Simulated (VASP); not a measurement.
# CuAgHg2 (P4/mmm) in VASP: single point with PBEsol

Aim: the single point of CuAgHg2 with PBEsol.

All numbers are computed with VASP 6.6.1; they aren't measurements. Logs are shortened: lines on timing, memory, paths and dates and some standing lists are left out, and cuts for length are marked.

## (1) The cell of the first run

Symmetry: P4/mmm, No. 123, tetragonal system. The conventional cell has a = 3.838 Å, b = 3.838 Å, c = 3.992 Å, α = 90.00°, β = 90.00°, γ = 90.00°. Within 3.6 Å of Cu (site symmetry 4/mmm) lie 4 Ag at 2.71 Å and 8 Hg at 2.77 Å. Within 3.6 Å of Ag (site symmetry 4/mmm) lie 4 Cu at 2.71 Å and 8 Hg at 2.77 Å. Hg (site symmetry mmm) has 4 Hg at 2.71 Å and 4 Cu at 2.77 Å and 4 Ag at 2.77 Å within 3.6 Å.

## (2) Single point, PBEsol (Ti replaced by Cu, lengths x 0.970, strained)

Input file INCAR:

```
SYSTEM = CuAgHg2
PREC     = Accurate       ! precision mode
ENCUT    = 520            ! plane-wave cutoff, eV
EDIFF    = 1E-6           ! SCF threshold, eV
ISMEAR   = 0              ! smearing method
SIGMA    = 0.1            ! smearing width, eV
LREAL    = .False.        ! projectors in reciprocal space
LASPH    = .True.         ! aspherical terms in the spheres
NELM     = 100            ! most SCF steps
ALGO     = Normal         ! electronic algorithm
ISIF     = 2              ! what is computed and relaxed
LWAVE    = .False.        ! write WAVECAR
LCHARG   = .True.         ! write CHGCAR
GGA      = PS             ! functional
LELF     = .True.         ! ELF
LVHAR    = .True.       
NBANDS   = 31             ! bands
```

Input file KPOINTS:

```
Automatic mesh
0
Gamma
  6 6 4
  0 0 0
```

Input file POSCAR:

```
CuAgHg2
1.0
    3.8384198380      0.0000000000      0.0000000000
    0.0000000000      3.8384198380      0.0000000000
    0.0000000000      0.0000000000      3.9915845904
Cu Ag Hg
1 1 2
Direct
    0.5000000000      0.5000000000      0.0000000000
    0.0000000000      0.0000000000      0.0000000000
    0.0000000000      0.5000000000      0.5000000000
    0.5000000000      0.0000000000      0.5000000000
```

Potentials or basis: VASP PAW PBE potentials, release 64 (Cu, Ag, Hg).

Command:

```bash
cat potpaw_PBE.64/Cu/POTCAR potpaw_PBE.64/Ag/POTCAR potpaw_PBE.64/Hg/POTCAR > POTCAR
mpirun -np 1 vasp_std > vasp.out
```

OUTCAR:

```text
SYSTEM = CuAgHg2
   PREC = Accurate
   ENCUT = 520
   EDIFF = 1E-6
   ISMEAR = 0
   LREAL = .False.
   LASPH = .True.
   NELM = 100
   ISIF = 2
   GGA = PS

 ion  position               nearest neighbor table
   1  0.500  0.500  0.000-   2 2.71   2 2.71   2 2.71   2 2.71   4 2.77   3 2.77   4 2.77   4 2.77
                             4 2.77   3 2.77   3 2.77   3 2.77
   2  0.000  0.000  0.000-   1 2.71   1 2.71   1 2.71   1 2.71   4 2.77   3 2.77   3 2.77   3 2.77
                             4 2.77   4 2.77   4 2.77   3 2.77
   3  0.000  0.500  0.500-   4 2.71   4 2.71   4 2.71   4 2.71   2 2.77   2 2.77   2 2.77   2 2.77
                             1 2.77   1 2.77   1 2.77   1 2.77
   4  0.500  0.000  0.500-   3 2.71   3 2.71   3 2.71   3 2.71   2 2.77   1 2.77   2 2.77   1 2.77
                             2 2.77   1 2.77   2 2.77   1 2.77

  LATTYP: Found a simple tetragonal cell.
 ALAT       =     3.8384198380
 C/A-ratio  =     1.0399030744

  Lattice vectors:

 A1 = (   3.8384198380,   0.0000000000,   0.0000000000)
 A2 = (   0.0000000000,   3.8384198380,   0.0000000000)
 A3 = (   0.0000000000,   0.0000000000,   3.9915845904)

Analysis of symmetry for initial positions (statically):
=====================================================================
 Subroutine PRICEL returns:
 Original cell was already a primitive cell.

 Routine SETGRP: Setting up the symmetry group for a
 simple tetragonal supercell.

 Subroutine GETGRP returns: Found 16 space group operations
 (whereof 16 operations were pure point group operations)
 out of a pool of 16 trial point group operations.

The static configuration has the point symmetry D_4h.

Analysis of symmetry for dynamics (positions and initial velocities):
=====================================================================
 Subroutine PRICEL returns:
 Original cell was already a primitive cell.

 Routine SETGRP: Setting up the symmetry group for a
 simple tetragonal supercell.

 Subroutine GETGRP returns: Found 16 space group operations
 (whereof 16 operations were pure point group operations)
 out of a pool of 16 trial point group operations.

The dynamic configuration has the point symmetry D_4h.

 Subroutine INISYM returns: Found 16 space group operations
 (whereof 16 operations are pure point group operations),
 and found     1 'primitive' translations

----------------------------------------------------------------------------------------

                                     Primitive cell

  volume of cell :      58.8099

  direct lattice vectors                    reciprocal lattice vectors
     3.838419838  0.000000000  0.000000000     0.260523872  0.000000000  0.000000000
     0.000000000  3.838419838  0.000000000     0.000000000  0.260523872  0.000000000
     0.000000000  0.000000000  3.991584590     0.000000000  0.000000000  0.250527072

  length of vectors
     3.838419838  3.838419838  3.991584590     0.260523872  0.260523872  0.250527072

  position of ions in fractional coordinates (direct lattice)
     0.500000000  0.500000000  0.000000000
     0.000000000  0.000000000  0.000000000
     0.000000000  0.500000000  0.500000000
     0.500000000  0.000000000  0.500000000

  ion indices of the primitive-cell ions
   primitive index   ion index
                 1           1
                 2           2
                 3           3
                 4           4

----------------------------------------------------------------------------------------

 KPOINTS: Automatic mesh

Automatic generation of k-mesh.
 Grid dimensions read from file:
 generate k-points for:    6    6    4

 Generating k-lattice:

  Cartesian coordinates                     Fractional coordinates (reciprocal lattice)
     0.043420645  0.000000000  0.000000000     0.166666667  0.000000000  0.000000000
     0.000000000  0.043420645  0.000000000     0.000000000  0.166666667  0.000000000
     0.000000000  0.000000000  0.062631768     0.000000000  0.000000000  0.250000000

  Length of vectors
     0.043420645  0.043420645  0.062631768

  Shift w.r.t. Gamma in fractional coordinates (k-lattice)
     0.000000000  0.000000000  0.000000000

 Subroutine IBZKPT returns following result:
 ===========================================

 Found     30 irreducible k-points:

 Following reciprocal coordinates:
            Coordinates               Weight
  0.000000  0.000000  0.000000      1.000000
  0.166667  0.000000  0.000000      4.000000
  0.333333  0.000000  0.000000      4.000000
  0.500000  0.000000  0.000000      2.000000
  0.166667  0.166667  0.000000      4.000000
  0.333333  0.166667  0.000000      8.000000
[... 16 lines left out ...]
  0.333333  0.000000  0.500000      4.000000
  0.500000  0.000000  0.500000      2.000000
 [... further k-points ...]
   k-points           NKPTS =     30   k-points in BZ     NKDIM =     30   number of bands    NBANDS=     31
   number of dos      NEDOS =    301   number of ions     NIONS =      4
   total plane-waves  NPLWV =  27000
   dimension x,y,z NGX =    30 NGY =   30 NGZ =   30
   dimension x,y,z NGXF=    60 NGYF=   60 NGZF=   60
   ions per type =               1   1   2
   NGX,Y,Z   is equivalent  to a cutoff of  12.99, 12.99, 12.49 a.u.
   NGXF,Y,Z  is equivalent  to a cutoff of  25.99, 25.99, 24.99 a.u.
 SYSTEM =  CuAgHg2
   PREC   = accura    normal or accurate (medium, high low for compatibility)
   ISTART =      0    job   : 0-new  1-cont  2-samecut
   ICHARG =      2    charge: 1-file 2-atom 10-const
   ISPIN  =      1    spin polarized calculation?
   LNONCOLLINEAR =      F non collinear calculations
   LSORBIT =      F    spin-orbit coupling
   LASPH  =      T    aspherical Exc in radial PAW
   ENCUT  =  520.0 eV  38.22 Ry    6.18 a.u.   7.14  7.14  7.42*2*pi/ulx,y,z
   NELM   =    100;   NELMIN=  2; NELMDL= -5     # of ELM steps
   EDIFF  = 0.1E-05   stopping-criterion for ELM
   LREAL  =      F    real-space projection
   EDIFFG = 0.1E-04   stopping-criterion for IOM
   NSW    =      0    number of steps for IOM
   IBRION =     -1    ionic relax: 0-MD 1-quasi-New 2-CG
   NFREE  =      0    steps in history (QN), initial steepest desc. (CG)
   ISIF   =      2    stress and relaxation
   ISYM   =      2    0-nonsym 1-usesym 2-fastsym
   POTIM  = 0.5000    time-step for ionic-motion
   TEBEG  =    0.0;   TEEND  =   0.0 temperature during run
   PSTRESS=    0.0 pullay stress
   NELECT =      46.0000    total number of electrons
   NUPDOWN=      -1.0000    fix difference up-down
   EMIN   =  10.00;   EMAX   =-10.00  energy-range for DOS
   EFERMI =   0.00;   METHOD = LEGACY
   ISMEAR =     0;   SIGMA  =   0.10  broadening in eV -4-tet -1-fermi 0-gaus
   EFERMI_NEDOS =   21; number of points for ismear=-14 and -15
   IALGO  =     38    algorithm
   IMIX   =      4    mixing-type and parameters
     AMIX     =   0.40;   BMIX     =  1.00
     AMIX_MAG =   1.60;   BMIX_MAG =  1.00
  volume/ion in A,a.u.               =      14.70        99.22
  Fermi-wavevector in a.u.,A,eV,Ry     =   1.508380  2.850424 30.956102  2.275209
  Thomas-Fermi vector in A             =   2.618842
   LORBIT       =      0    0 simple, 1 ext, 2 COOP (PROOUT), +10 PAW based schemes
   GGA     = PS    functional components
   LHFCALC =     F    Hartree Fock is set to
   AEXX    =    0.0000 exact exchange contribution
   IVDW    =     0    specifies the selected vdW correction
   LEPSILON=     F    determine dielectric tensor
   LRPA    =     F    only Hartree local field effects (RPA)
 non-spin polarized calculation
 Gauss-broadening in eV      SIGMA  =   0.10
  energy-cutoff  :      520.00
  volume of cell :       58.81
 maximum number of plane-waves:      1607
 NGX is ok and might be reduce to    30
   NGX = 15   NGY = 15   NGZ = 15

 number of electron      45.9999997 magnetization

 Free energy of the ion-electron system (eV)
  ---------------------------------------------------
  ext. energy  EPLUGINS =         0.00000000
  ---------------------------------------------------
  free energy    TOTEN  =        -7.27986822 eV

  energy without entropy =       -7.27386415  energy(sigma->0) =       -7.27686618

 E-fermi :   7.9677     XC(G=0): -13.1905

 val. band max:        7.9644164476   @ k =   0.3333   0.0000   0.5000
 cond. band min:       8.0244495951   @ k =   0.3333   0.1667   0.5000
 fundamental gap:      0.0600331475
 Fermi energy:         7.9677060405

 k-point     1 :       0.0000    0.0000    0.0000
  band No.  band energies     occupation
      1      -4.0036      2.00000
      2      -2.6253      2.00000
      3      -2.4507      2.00000
      4      -1.7792      2.00000
      5      -1.5858      2.00000
      6      -1.5858      2.00000
[... 23 lines left out ...]
     30      16.9635      0.00000
     31      17.5255      0.00000

 k-point     2 :       0.1667    0.0000    0.0000
  band No.  band energies     occupation
      1      -3.6393      2.00000
      2      -2.4079      2.00000
      3      -2.2501      2.00000
      4      -1.6260      2.00000
      5      -1.4833      2.00000
      6      -1.4595      2.00000
[... 23 lines left out ...]
     30      16.8620      0.00000
     31      17.3190      0.00000

 k-point     3 :       0.3333    0.0000    0.0000
  band No.  band energies     occupation
      1      -2.6310      2.00000
      2      -1.8416      2.00000
      3      -1.6588      2.00000
      4      -1.2627      2.00000
      5      -1.2131      2.00000
      6      -1.0989      2.00000
[... 23 lines left out ...]
     30      15.9133      0.00000
     31      19.4538      0.00000

 k-point     4 :       0.5000    0.0000    0.0000
  band No.  band energies     occupation
      1      -1.7410      2.00000
      2      -1.3496      2.00000
      3      -1.0734      2.00000
      4      -0.9911      2.00000
      5      -0.7573      2.00000
      6      -0.7060      2.00000
[... 635 lines left out ...]
     30      17.7590      0.00000
     31      19.5549      0.00000

 k-point    23 :       0.3333    0.0000    0.5000
  band No.  band energies     occupation
      1      -1.7643      2.00000
      2      -1.6009      2.00000
      3      -1.4403      2.00000
      4      -1.2000      2.00000
      5      -0.8111      2.00000
      6      -0.7820      2.00000
[... 23 lines left out ...]
     30      18.5967      0.00000
     31      18.7209      0.00000

 k-point    24 :       0.5000    0.0000    0.5000
  band No.  band energies     occupation
      1      -1.1593      2.00000
      2      -1.0287      2.00000
      3      -0.9559      2.00000
      4      -0.8453      2.00000
      5      -0.8052      2.00000
      6      -0.6460      2.00000
[... 23 lines left out ...]
     30      16.7344      0.00000
     31      16.8510      0.00000

 [... further k-points ...]
[... 5 lines left out ...]
  --------------------------------------------------------------------------------------
  -------------------------------------------------------------------------------------
  Total       12.2238175     12.2238175      8.9017458      0.0000000      0.0000000     -0.0000000
  in kB      333.0175730    333.0175730    242.5132559      0.0000000      0.0000000     -0.0000000
  external PRESSURE =     302.8494673 kB  Pullay stress =       0.0000000 kB

 VOLUME and BASIS-vectors are now :
 -----------------------------------------------------------------------------
  energy-cutoff  :      520.00
  volume of cell :       58.81
      direct lattice vectors                 reciprocal lattice vectors
     3.838419838  0.000000000  0.000000000     0.260523872  0.000000000  0.000000000
     0.000000000  3.838419838  0.000000000     0.000000000  0.260523872  0.000000000
     0.000000000  0.000000000  3.991584590     0.000000000  0.000000000  0.250527072

 POSITION                                       TOTAL-FORCE (eV/Angst)
 -----------------------------------------------------------------------------------
      1.91921      1.91921      0.00000         0.000000      0.000000      0.000000
      0.00000      0.00000      0.00000         0.000000      0.000000      0.000000
      0.00000      1.91921      1.99579         0.000000      0.000000      0.000000
      1.91921      0.00000      1.99579         0.000000      0.000000      0.000000
 -----------------------------------------------------------------------------------
    total drift:                                0.000000      0.000000     -0.000000

  FREE ENERGIE OF THE ION-ELECTRON SYSTEM (eV)
  ---------------------------------------------------
  free  energy   TOTEN  =        -7.2798682167 eV

  energy  without entropy=       -7.2738641495  energy(sigma->0) =       -7.27686618
```

It took 45 s on 1 thread of Intel Xeon Platinum 8259CL at 2.50GHz (Skylake/Cascade Lake), shared host; peak memory 0.2 GiB.

What came out:

* Free energy: -7.2799 eV
* Pressure: 30.3 GPa
* Band gap on the k mesh: zero (bands 23 and 24 overlap by 6.18 eV)

Caveat: the k points lie up to 0.39 Å⁻¹ apart, too coarse for converged energies and pressures of a metal; the cell differs from its parent crystal (Ti replaced by Cu, lengths x 0.970, strained); the PAW data sets were made with another functional, which shifts forces and pressure a little; spin-orbit coupling is left out, which moves the levels of the heavy elements.
